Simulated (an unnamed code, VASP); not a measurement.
# Cross-check of CsH between VASP and the unnamed code

Aim: how closely do two programs agree when they are given the same cell, functional and k mesh? The cell is taken from a series of runs on this material, whose earlier steps may have relaxed, scaled, displaced or heated it; both programs get it as it stands.

Calculated with the unnamed code; plane waves, with VASP 6.6.1 beside it; LDA.

## Step 1: The structure

The structure is cubic, space group Fm-3m (No. 225). Conventional cell: a = 6.094 Å, b = 6.094 Å, c = 6.094 Å, α = 90.00°, β = 90.00°, γ = 90.00°. Nearest to Cs lie 6 H at 3.05 Å. Nearest to H lie 6 Cs at 3.05 Å. Farther neighbours are not listed.

## Step 2: VASP: relaxation of cell and atoms, LDA

The relaxed volume is the usual yardstick between codes: in a stiff, nearly cubic crystal its relative difference is about their pressure difference at one cell divided by the bulk modulus.

Lines of VASP's logs that name or quote its potential files are left out.

File INCAR:

```
SYSTEM = CsH
PREC     = Accurate       ! precision mode
ENCUT    = 600            ! plane-wave cutoff, eV
EDIFF    = 1E-7           ! SCF threshold, eV
ISMEAR   = 0              ! smearing method
SIGMA    = 0.02           ! smearing width, eV
LREAL    = .FALSE.        ! projectors in reciprocal space
LASPH    = .TRUE.         ! aspherical terms in the spheres
NELM     = 100            ! most SCF steps
ALGO     = Normal         ! electronic algorithm
ISIF     = 3              ! what is computed and relaxed
LWAVE    = .FALSE.        ! write WAVECAR
LCHARG   = .FALSE.        ! write CHGCAR
GGA      = CA             ! functional
IBRION   = 2              ! ionic algorithm
NSW      = 100            ! ionic steps
EDIFFG   = -0.003         ! ionic threshold
```

File POSCAR:

```
CsH
1.0
   -3.0471725095      0.0000000000      3.0471725095
    0.0000000000      3.0471725095      3.0471725095
   -3.0471725095      3.0471725095      0.0000000000
Cs H
1 1
Direct
    0.0000000000      0.0000000000      0.0000000000
    0.5000000000      0.5000000000      0.5000000000
```

File KPOINTS:

```
regular mesh
0
G
  6 6 6
  0 0 0
```

The projector-augmented-wave data sets are Cs_sv and H (LDA family, release 64).

Run with:

```bash
> mpirun -np 1 vasp_std > vasp.out
```

Log:

```text
[banner, memory and clock lines left out]
POSCAR found type information on POSCAR CsH
 POSCAR found :  2 types and       2 ions
 LDA part: xc-table for (Slater(with rela. corr.)+CA(PZ))
 , standard interpolation
 POSCAR, INCAR and KPOINTS ok, starting setup
 FFT: planning ... GRIDC
 FFT: planning ... GRID_SOFT
 FFT: planning ... GRID
 WAVECAR not read
 entering main loop
N       E                     dE             d eps       ncg     rms          rms(c)
DAV:   1     0.481079613565E+02    0.48108E+02   -0.47565E+03   288   0.105E+03
DAV:   2    -0.299692017485E+01   -0.51105E+02   -0.49833E+02   397   0.140E+02
DAV:   3    -0.574154727614E+01   -0.27446E+01   -0.27436E+01   322   0.395E+01
DAV:   4    -0.575886372097E+01   -0.17316E-01   -0.17316E-01   418   0.363E+00
DAV:   5    -0.575891419363E+01   -0.50473E-04   -0.50471E-04   375   0.169E-01    0.365E+00
DAV:   6    -0.507339088034E+01    0.68552E+00   -0.80888E-01   307   0.401E+00    0.154E+00
DAV:   7    -0.491943505320E+01    0.15396E+00   -0.82321E-01   311   0.346E+00    0.587E-01
DAV:   8    -0.492817181900E+01   -0.87368E-02   -0.63781E-02   300   0.138E+00    0.274E-01
DAV:   9    -0.492341520635E+01    0.47566E-02   -0.14844E-02   333   0.530E-01    0.369E-02
DAV:  10    -0.492356579351E+01   -0.15059E-03   -0.16692E-03   332   0.211E-01    0.473E-02
DAV:  11    -0.492350812084E+01    0.57673E-04   -0.13885E-04   334   0.599E-02    0.110E-02
DAV:  12    -0.492350275455E+01    0.53663E-05   -0.47506E-05   315   0.289E-02    0.179E-03
DAV:  13    -0.492350281736E+01   -0.62808E-07   -0.82392E-07   362   0.527E-03
   1 F= -.49235028E+01 E0= -.49235028E+01  d E =-.492350E+01
[...]
2 F= -.49235943E+01 E0= -.49235943E+01  d E =-.914896E-04
[...]
3 F= -.49236584E+01 E0= -.49236584E+01  d E =-.155593E-03
[...]
4 F= -.49236667E+01 E0= -.49236667E+01  d E =-.163861E-03
       N       E                     dE             d eps       ncg     rms          rms(c)
DAV:   1    -0.492411811238E+01   -0.45138E-03   -0.94975E-03   288   0.605E-01    0.868E-02
DAV:   2    -0.492377795199E+01    0.34016E-03   -0.50420E-04   288   0.138E-01    0.400E-02
DAV:   3    -0.492368419899E+01    0.93753E-04   -0.35724E-04   296   0.112E-01    0.811E-03
DAV:   4    -0.492368283208E+01    0.13669E-05   -0.24874E-06   303   0.145E-02    0.452E-03
DAV:   5    -0.492368258885E+01    0.24324E-06   -0.53095E-07   306   0.464E-03    0.116E-03
DAV:   6    -0.492368257646E+01    0.12388E-07   -0.29284E-08   144   0.977E-04
   5 F= -.49236826E+01 E0= -.49236826E+01  d E =-.179759E-03
[... lines that VASP prints between these steps are left out, but for these:]
 ZBRENT: increasing intervall
 ZBRENT: bracketing found
 ZBRENT: interpolating
 reached required accuracy - stopping structural energy minimisation
```

Parts of OUTCAR (step 2):

```text
 ion  position               nearest neighbor table
   1  0.000  0.000  0.000-
   2  0.500  0.500  0.500-

----------------------------------------------------------------------------------------

  volume of cell :      56.5876

  direct lattice vectors                    reciprocal lattice vectors
    -3.047172510  0.000000000  3.047172510    -0.164086542 -0.164086542  0.164086542
     0.000000000  3.047172510  3.047172510     0.164086542  0.164086542  0.164086542
    -3.047172510  3.047172510  0.000000000    -0.164086542  0.164086542 -0.164086542

 Following reciprocal coordinates:
            Coordinates               Weight
  0.000000  0.000000  0.000000      1.000000
  0.166667  0.000000  0.000000      8.000000
  0.333333  0.000000  0.000000      8.000000
  0.500000  0.000000  0.000000      4.000000
  0.166667  0.166667  0.000000      6.000000
  0.333333  0.166667  0.000000     24.000000
  0.500000  0.166667  0.000000     24.000000
 -0.333333  0.166667  0.000000     24.000000
 -0.166667  0.166667  0.000000     12.000000
  0.333333  0.333333  0.000000      6.000000
  0.500000  0.333333  0.000000     24.000000
 -0.333333  0.333333  0.000000     12.000000
  0.500000  0.500000  0.000000      3.000000
  0.500000  0.333333  0.166667     24.000000
 -0.333333  0.333333  0.166667     24.000000
 -0.333333  0.500000  0.166667     12.000000
   k-points           NKPTS =     16   k-points in BZ     NKDIM =     16   number of bands    NBANDS=      9
   number of dos      NEDOS =    301   number of ions     NIONS =      2
   total plane-waves  NPLWV =  46656
   dimension x,y,z NGX =    36 NGY =   36 NGZ =   36
   dimension x,y,z NGXF=    72 NGYF=   72 NGZF=   72
   ions per type =               1   1
   NGX,Y,Z   is equivalent  to a cutoff of  13.89, 13.89, 13.89 a.u.
   NGXF,Y,Z  is equivalent  to a cutoff of  27.78, 27.78, 27.78 a.u.
 SYSTEM =  CsH
   PREC   = accura    normal or accurate (medium, high low for compatibility)
   ISTART =      0    job   : 0-new  1-cont  2-samecut
[...]
-----------------------------------------------------------------------------------
     -6.11836      3.05918      3.05918         0.000000      0.000000     -0.000000
     -3.05918      3.05918      3.05918        -0.000000      0.000000      0.000000
 -----------------------------------------------------------------------------------
    total drift:                               -0.000000      0.000000      0.000000

  FREE ENERGIE OF THE ION-ELECTRON SYSTEM (eV)
  ---------------------------------------------------
  free  energy   TOTEN  =        -4.9236666783 eV

  energy  without entropy=       -4.9236666783  energy(sigma->0) =       -4.92366668

--------------------------------------- Ionic step        5  -------------------------------------------

 number of electron      10.0000000 magnetization

 Free energy of the ion-electron system (eV)
  ---------------------------------------------------
  PAW double counting   =       411.13469196     -405.39333885
  entropy T*S    EENTRO =        -0.00000000
  ext. energy  EPLUGINS =         0.00000000
  ---------------------------------------------------
  free energy    TOTEN  =        -4.92368258 eV

  energy without entropy =       -4.92368258  energy(sigma->0) =       -4.92368258

 E-fermi :   0.8613

 val. band max:        0.7153519895   @ k =   0.5000   0.0000   0.0000
 cond. band min:       2.4519180657   @ k =   0.5000   0.0000   0.0000
 fundamental gap:      1.7365660763
 Fermi energy:         0.8612706073

 k-point     1 :       0.0000    0.0000    0.0000
  band No.  band energies     occupation
      1     -20.8470      2.00000
      2      -7.1355      2.00000
      3      -7.1355      2.00000
      4      -7.1355      2.00000
      5      -1.4478      2.00000
      6       5.6473      0.00000
      7       5.6473      0.00000
      8       5.6473      0.00000
      9       6.8112      0.00000

 k-point     2 :       0.1667    0.0000    0.0000
  band No.  band energies     occupation
      1     -20.8145      2.00000
      2      -7.4980      2.00000
      3      -7.1701      2.00000
      4      -7.1701      2.00000
      5      -0.9233      2.00000
      6       4.7597      0.00000
      7       5.8236      0.00000
      8       5.8236      0.00000
      9       6.4789      0.00000

 k-point     3 :       0.3333    0.0000    0.0000
  band No.  band energies     occupation
      1     -20.7482      2.00000
      2      -8.1064      2.00000
      3      -7.2375      2.00000
      4      -7.2375      2.00000
      5       0.0917      2.00000
      6       3.2542      0.00000
      7       5.4437      0.00000
      8       5.4437      0.00000
      9       7.0520      0.00000

------------------------ aborting loop because EDIFF is reached ----------------------------------------

  FORCE on cell =-STRESS in cart. coord.  units (eV):
  Direction    XX          YY          ZZ          XY          YZ          ZX
  --------------------------------------------------------------------------------------
  augment   -12.99188   -12.99188   -12.99188     0.00000    -0.00000     0.00000
  -------------------------------------------------------------------------------------
  Total        0.0009599      0.0009599      0.0009599      0.0000000      0.0000000      0.0000000
  in kB        0.0269358      0.0269358      0.0269358      0.0000000      0.0000000      0.0000000
  external PRESSURE =       0.0269358 kB  Pullay stress =       0.0000000 kB

 VOLUME and BASIS-vectors are now :
 -----------------------------------------------------------------------------
  energy-cutoff  :      600.00
  volume of cell :       57.10
      direct lattice vectors                 reciprocal lattice vectors
    -3.056276961  0.000000000  3.056276961    -0.163597739 -0.163597739  0.163597739
     0.000000000  3.056276961  3.056276961     0.163597739  0.163597739  0.163597739
    -3.056276961  3.056276961  0.000000000    -0.163597739  0.163597739 -0.163597739

 POSITION                                       TOTAL-FORCE (eV/Angst)
 -----------------------------------------------------------------------------------
      0.00000      0.00000      0.00000        -0.000000      0.000000     -0.000000
     -3.05628      3.05628      3.05628         0.000000     -0.000000      0.000000
 -----------------------------------------------------------------------------------
    total drift:                               -0.000000      0.000000      0.000000

  FREE ENERGIE OF THE ION-ELECTRON SYSTEM (eV)
  ---------------------------------------------------
  free  energy   TOTEN  =        -4.9236825765 eV

  energy  without entropy=       -4.9236825765  energy(sigma->0) =       -4.92368258

 reached required accuracy - stopping structural energy minimisation

[... 13 further parts left out ...]
```

The gap is read on the k-mesh alone, so it is an upper bound where the band edges lie off the mesh.

## Step 3: unnamed code: relaxation of cell and atoms, LDA

Unnamed-code runs on norm-conserving files, of PseudoDojo where its log says so.

The same cell, functional (in two slightly different forms), mesh and smearing now go to the unnamed code.

File input.yaml:

```yaml
crystal:
  lattice:
    - [-3.0471725095, 0.0, 3.0471725095]
    - [0.0, 3.0471725095, 3.0471725095]
    - [-3.0471725095, 3.0471725095, 0.0]
  atoms:
    - { symbol: Cs, position: [0.0, 0.0, 0.0] }
    - { symbol: H, position: [0.5, 0.5, 0.5] }
kpoints:
  mp_grid: { grid: [6, 6, 6] }
hamiltonian:
  xc: lda
  pseudopotentials: { kind: nc, accuracy: standard }
scf:
  occupations: { method: gaussian, width: 0.02 }
output:
  forces: true
  stress: true
  eigenvalues: true
basis:
  ecutwfc: 1061.244
relax:
  adjacent_minimum: "off"
  f_tol: 0.003
  max_steps: 80
  cell: { stress_tol: 0.03 }
```

Run with:

```bash
> dft run input.yaml --threads 2 --pin off --max-ram 4096MiB --backend cpu --events-out ev --progress --plain --runs-dir out
```

Log:

```text
Engine: dft, aarch64-unknown-linux-gnu
Pseudopotentials: kind: nc
Pseudopotential: Cs, nc, valence charge 9, recommended cutoff 653.07327 eV (normal), Cs.nc.paw (PseudoDojo's, or run here from an input of PseudoDojo's; its table is named by hamiltonian.pseudopotentials.accuracy)
Pseudopotential: H, nc, valence charge 1, recommended cutoff 1006.821291 eV (normal), H.nc.paw (PseudoDojo's, or run here from an input of PseudoDojo's; its table is named by hamiltonian.pseudopotentials.accuracy)
Functional definition: SPW92
  exchange = slater_x
  correlation = pw_c
Crystal: 2 atoms, lattice volume = 56.588 Å³
Basis set: ecut = 1061.244 eV, 4477 PW (Γ)
Bands: 9, of which v1, the nominal top of the filled ones, is band 5 counted from 1 (4 counted from 0)
Symmetry: 48 space group operations
Space group: Fm-3m (ITA 225), of the structure as read, at distance tolerance 3.8e-5 Å
k-points: 16 of 216
Non-local potential: Cs, projectors of the file, l = 0: 2, l = 1: 2, l = 2: 2, l = 3: 2
Non-local potential: H, projectors of the file, l = 0: 2, l = 1: 1
Initial density: superposition of atomic densities (chi_scale 0.1, normalization cell, long waves kept (reshape's long-wave potential 0.00 eV rms))
Initial wavefunctions: pseudopotential atomic-orbital guess
Functional: x = slater, c = lda
SCF iter   1: F=—  HF=-654.419487 eV  |F-HF|=—  |Δ(HF+E_count)|=         —  Δρ=4.03e-2  dr2=1.52e0  ethr=3.10e-3  ⟨swp⟩=8.9  Hψ=1483  notcnv=0
preconditioner: auto → none  [insulator: Δε(μ)=3.204 eV  Ē_g=11.371 eV  σ=0.020 eV  W_gap=1.00  n_scr=8 (ndim 8)  ℏωp=14.0 eV  f_vac=0.000  D(μ)=0.00/eV (n_scr^D=0)  ε∞_Penn≈2.5]
SCF iter   2: F=—  HF=-653.844498 eV  |F-HF|=—  |Δ(HF+E_count)|=   5.75e-1  Δρ=5.99e-3  dr2=3.77e-2  ethr=3.10e-3  ⟨swp⟩=3.9  Hψ=443  notcnv=0
SCF iter   3: F=—  HF=-653.841882 eV  |F-HF|=—  |Δ(HF+E_count)|=   2.62e-3  Δρ=2.92e-3  dr2=4.00e-3  ethr=3.77e-4  ⟨swp⟩=2.4  Hψ=321  notcnv=0
SCF iter   4: F=—  HF=-653.843185 eV  |F-HF|=—  |Δ(HF+E_count)|=   1.30e-3  Δρ=3.78e-4  dr2=8.90e-5  ethr=4.00e-5  ⟨swp⟩=2.2  Hψ=214  notcnv=0
SCF iter   5: F=—  HF=-653.843201 eV  |F-HF|=—  |Δ(HF+E_count)|=   1.59e-5  Δρ=5.52e-5  dr2=6.95e-7  ethr=8.90e-7  ⟨swp⟩=2.8  Hψ=254  notcnv=0
SCF iter   6: F=-653.843202 eV  HF=-653.843202 eV  |F-HF|=1.42e-9  |Δ(HF+E_count)|=   4.82e-7  Δρ=6.52e-6  dr2=1.15e-8  ethr=1.00e-9  ⟨swp⟩=8.8  Hψ=979  notcnv=0
SCF 1 converged in 6 iterations: F = -653.843202 eV  dr2 = 1.15e-8
relax step   1: F+E_penalty+E_count = -653.84320172 eV  Δ(F+E_penalty+E_count) = +0.000e0 eV  max|allowed force component| = 8.258e-31 eV/Å  Δτ_max = 0.0000 Å  P = +0.003 GPa  Ω = 56.588 Å³  (6 SCF iters, dr2 threshold 1.00e-7 eV, accepted)
Initial density: handed on by an earlier stage of this run
Initial wavefunctions: pseudopotential atomic-orbital guess (no wavefunctions were taken with the density)
iter 1 solved again at ethr=4.92e-7 eV; its pass at ethr=3.10e-3 eV (dr2=4.92e-5 eV) is discarded
SCF iter   1: F=—  HF=-653.843218 eV  |F-HF|=—  |Δ(HF+E_count)|=         —  Δρ=6.45e-6  dr2=1.11e-8  ethr=4.92e-7  ⟨swp⟩=3.9  Hψ=2117  notcnv=0
eigensolver tolerance schedule: the retry pair's looser diagonalisation over-reported the residual by 4418.45 of it (diagonalisation noise at 2.35 of the residual, at the tolerance the schedule requests for it); recorded, not acted on — ethr = c·dr2/N_el stays at c = 1.0e-1
preconditioner: auto → none  [insulator: Δε(μ)=1.751 eV  Ē_g=11.423 eV  σ=0.020 eV  W_gap=1.00  n_scr=8 (ndim 8)  ℏωp=14.0 eV  f_vac=0.003  D(μ)=0.00/eV (n_scr^D=0)  ε∞_Penn≈2.5]
SCF iter   2: F=—  HF=-653.843202 eV  |F-HF|=—  |Δ(HF+E_count)|=   1.62e-5  Δρ=3.35e-6  dr2=2.93e-9  ethr=1.11e-10  ⟨swp⟩=3.4  Hψ=299  notcnv=0
SCF iter   3: F=—  HF=-653.843202 eV  |F-HF|=—  |Δ(HF+E_count)|=  1.89e-10  Δρ=9.14e-7  dr2=7.90e-10  ethr=2.93e-11  ⟨swp⟩=2.0  Hψ=219  notcnv=0
SCF iter   4: F=—  HF=-653.843202 eV  |F-HF|=—  |Δ(HF+E_count)|=  2.98e-10  Δρ=2.44e-7  dr2=5.79e-11  ethr=7.90e-12  ⟨swp⟩=2.0  Hψ=165  notcnv=0
SCF iter   5: F=—  HF=-653.843202 eV  |F-HF|=—  |Δ(HF+E_count)|=  1.32e-11  Δρ=1.35e-7  dr2=1.74e-11  ethr=1.00e-12  ⟨swp⟩=2.2  Hψ=227  notcnv=0
SCF iter   6: F=-653.843202 eV  HF=-653.843202 eV  |F-HF|=1.25e-12  |Δ(HF+E_count)|=  7.50e-12  Δρ=4.29e-8  dr2=1.70e-12  ethr=1.00e-12  ⟨swp⟩=6.9  Hψ=666  notcnv=0
SCF 2 converged in 6 iterations: F = -653.843202 eV  dr2 = 1.70e-12
relax step   2: F+E_penalty+E_count = -653.84320172 eV  Δ(F+E_penalty+E_count) = -1.166e-9 eV  max|allowed force component| = 7.396e-31 eV/Å  Δτ_max = 0.0000 Å  P = +0.003 GPa  Ω = 56.588 Å³  stress off target by 3.16e-3 GPa  SCF on the basis re-selected at this cell (its energy is not comparable with the rows above)  (6 SCF iters)
basis re-selected at this cell: Δ(F+E_penalty+E_count) = -1.166e-9 eV, ΔP = +0.000 GPa vs the last step (what re-selecting the basis moved, of the pressure what is left beyond the Pulay correction that the steps carried, after the strain that the cell walked since its last selection, with what the two solves' SCF thresholds leave and, on support functions, any second-order correction that the steps lacked; it is no m [...]
SCF converged after 6 iterations
Free energy (F): -653.843202 eV
Harris-Foulkes:  -653.843202 eV  (|F-HF|=1.25e-12)
Internal energy: -653.843202 eV  (E = F + TS)
E sigma→0 (E₀):  -653.843202 eV
Fermi energy:    5.170168 eV
--- Per-component energies (eV) ---
  E_band       = -51.908649
  E_kinetic    = 154.970515
  E_local      = -312.463977  (includes V_loc(G=0)·N_el)
  E_nonlocal   = 89.948734
  E_hartree    = 77.318940
  E_xc         = -196.288796
  E_vxc        = -139.001816  (∫ρ·V_xc dr)
  E_ewald      = -467.328617
  E_smearing   = -0.000000  (= −TS)
  E_closure    = 0.000000  (closes the sum)
  Σ components = -653.843202   (vs F -653.843202, Δ=0.00e0)
--- Forces (eV/Å), atoms counted from 1 ---
  atom   1  Cs    -0.00000000    -0.00000000     0.00000000
  atom   2  H     -0.00000000    -0.00000000    -0.00000000
  max |Σ_I F_I| component: 1.74e-30 eV/Å
--- Stress (GPa, compression-positive) ---
        0.003163       0.000000       0.000000
       -0.000000       0.003163       0.000000
       -0.000000       0.000000       0.003163
  P = ⅓ Tr σ = 0.0032 GPa (0.032 kbar)
--- Band table (eV; the first three rows and the last of 16) ---
  k-point 0: bands = ["-17.3321", "-3.5387", "-3.5387", "-3.5387", "2.1264", "9.2672", "9.2672", "9.2672", "10.4359"]
  k-point 1: bands = ["-17.2990", "-3.9091", "-3.5739", "-3.5739", "2.6573", "8.3425", "9.4337", "9.4337", "10.0188"]
  k-point 2: bands = ["-17.2314", "-4.5290", "-3.6426", "-3.6426", "3.6764", "6.8390", "9.0518", "9.0518", "10.5166"]
  k-point 15: bands = ["-17.1536", "-4.4554", "-4.1256", "-4.0051", "3.0969", "7.5129", "9.0567", "9.8162", "12.9689"]
--- Relaxed structure (1 steps of the walk, 1 accepted, 1 SCFs on fresh bases) ---
  F+E_penalty+E_count = -653.84320172 eV   max|allowed force component| = 7.396e-31 eV/Å   (the final SCF, on the basis selected at the relaxed cell)
  cell:  # Å, volume = 56.5876 Å³
    - [-3.0471725095, 0.0, 3.0471725095]
    - [0.0, 3.0471725095, 3.0471725095]
    - [-3.0471725095, 3.0471725095, 0.0]
  atoms:
    - { symbol: Cs, position: [0.0, 0.0, 0.0] }
    - { symbol: H, position: [0.5, 0.5, 0.5] }
```

Elapsed: 4.5 s, on 2 threads of Arm Neoverse N1, shared host; peak memory 0.34 GiB.

## Step 4: Side by side

Known differences besides the potentials themselves: the two LDA forms differ slightly; the cutoff is 1061.24 eV in the unnamed code and 600 eV in VASP; VASP's log shows a relativistic correction to its local exchange, the unnamed code's none; the unnamed code adds a Pulay correction to the stress that steers its cell, VASP none. Total energies have different zeros and are not compared.

Compared:

```tsv
quantity	unnamed code	VASP	difference
volume (Å³)	56.59	57.10	-0.89 %
edge a after relaxation, in the typed setting (Å)	4.309	4.322	-0.30 %
```

## Step 5: Outcome

| Quantity | Value |
| --- | --- |
| difference in volume (relaxation of cell and atoms, LDA) | -0.89 % |

In words: The difference in volume is -0.89 % (relaxation of cell and atoms, LDA), within the 1.2 % picked in this series as the mark of a large difference, as far as the stopping tolerances let one tell. How closely two codes agree says nothing of how well the functional describes the real material.

[Lines on the potential files, build, host, timing and source positions are cut from VASP's logs without a mark.]

[Logs are printed without paths, hosts, clocks, repeated set-up lines and the standing remarks that a program may print on its own settings, such as how far it seeks lower states.]

[Hosts, paths, dates, database ids (printed as entryN), source tags and the programs' standing remarks are cut or masked in the printed files.]

[VASP runs that did not converge can be left out without a line of their own.]
